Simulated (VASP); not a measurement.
A run of VASP 6.6.1:

The input INCAR:

```
SYSTEM = MgS
METAGGA  = R2SCAN         ! meta-GGA
LMIXTAU  = .TRUE.       
PREC     = Accurate       ! precision mode
ENCUT    = 340            ! plane-wave cutoff, eV
EDIFF    = 1E-7           ! SCF threshold, eV
ALGO     = Normal         ! electronic algorithm
LREAL    = .FALSE.        ! projectors in reciprocal space
LASPH    = .TRUE.         ! aspherical terms in the spheres
ISMEAR   = 0              ! smearing method
SIGMA    = 0.03           ! smearing width, eV
ISYM     = 0            
LWAVE    = .FALSE.        ! write WAVECAR
LCHARG   = .FALSE.        ! write CHGCAR
IBRION   = 0              ! ionic algorithm
SMASS    = -2           
POTIM    = 1              ! step
NSW      = 9              ! ionic steps
NELMIN   = 4            
KPAR     = 2
```

KPOINTS

```
Automatic mesh
0
Gamma
  5 5 5
  0 0 0
```

File POSCAR:

```
MgS
1.0
    0.0000000000      2.6016500000      2.6016500000
    2.6016500000      0.0000000000      2.6016500000
    2.6016500000      2.6016500000      0.0000000000
S Mg
1 1
Direct
    0.4961723113      0.4961723113      0.4961723113
    0.0050489899      0.0050489899      0.0050489899

    0.0049791531   0.0049791531   0.0049791531
   -0.0065678523  -0.0065678523  -0.0065678523
```

Potentials or basis: VASP PAW PBE potentials, release 64 (S, Mg).

Run with:

```bash
$ cat potpaw_PBE.64/S/POTCAR potpaw_PBE.64/Mg/POTCAR > POTCAR
$ mpirun -np 2 vasp_std > vasp.out
```

Hardware: 2 MPI ranks on Intel(R) Xeon(R) 6975P-C (Granite Rapids), on a shared host.

Problem. How long does it take, and how much memory?

Solution. Wall time 45 s on 2 MPI ranks on Intel(R) Xeon(R) 6975P-C (Granite Rapids), on a shared host, peak memory 0.15 GiB a rank. Counts: scf iterations 67, k points 63, ion steps 9.
